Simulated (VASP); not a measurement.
Si: relaxation of the atoms with PBE

Si:

```xyz
2
Lattice="0.0000 2.7219 2.7219 2.8307 0.0000 2.7219 2.8307 2.7219 0.0000" Properties=species:S:1:pos:R:3 pbc="T T T"
Si    2.8307    2.7219    2.7219
Si    4.2461    4.0828    4.0828
```

The cell isn't the ideal one: strain = 0.04.

```
Program                : VASP 6.6.1
Task                   : relaxation of the atoms
Functional             : PBE
Potentials or basis    : VASP PAW PBE potentials, release 64 (Si)
Cutoff                 : 520 eV
k mesh                 : 8 × 8 × 8
Occupations            : fermi-dirac, width 0.05 eV
Spin                   : no spin polarisation
Dipole correction      : no
Further INCAR settings : ALGO = Normal; EDIFF = 1e-06; IBRION = 2; EDIFFG = -0.01; NSW = 80
```

| Quantity | Value |
| --- | --- |
| Pressure after relaxing | -2.2 GPa |
| Band gap on the k mesh | 0.48 eV, indirect (least direct gap 2.30 eV) |

Stress tensor (GPa, compression positive):
```
-4.84  0.00  0.00
 0.00 -0.85  0.00
 0.00  0.00 -0.85
```

Final structure:
```yaml
crystal:
  lattice:
    - [0.00000, 2.72185, 2.72185]
    - [2.83073, 0.00000, 2.72185]
    - [2.83073, 2.72185, 0.00000]
  atoms:
    - { symbol: Si, position: [0.50000, 0.50000, 0.50000] }
    - { symbol: Si, position: [0.75000, 0.75000, 0.75000] }
```

Levels at points of the mesh, in eV from the valence-band top:
```tsv
k point	band 2	band 3	band 4	band 5	band 6	band 7
(0.00, 0.00, 0.00)	-0.28	0.00	0.00	2.41	2.41	2.55
(0.50, 0.00, 0.00)	-6.85	-1.43	-1.07	1.23	3.18	3.40
(0.50, 0.50, 0.00)	-7.69	-2.91	-2.91	0.60	0.60	9.43
(0.00, 0.50, 0.50)	-7.91	-2.63	-2.63	0.91	0.91	9.64
```

Run time: 16 s on 1 thread of Intel(R) Xeon(R) Platinum 8259CL CPU @ 2.50GHz (Skylake/Cascade Lake) (shared host), peak memory 0.16 GiB.

Caveat: the relaxation stopped at its first step, so nothing moved. A k mesh can miss the band edges.
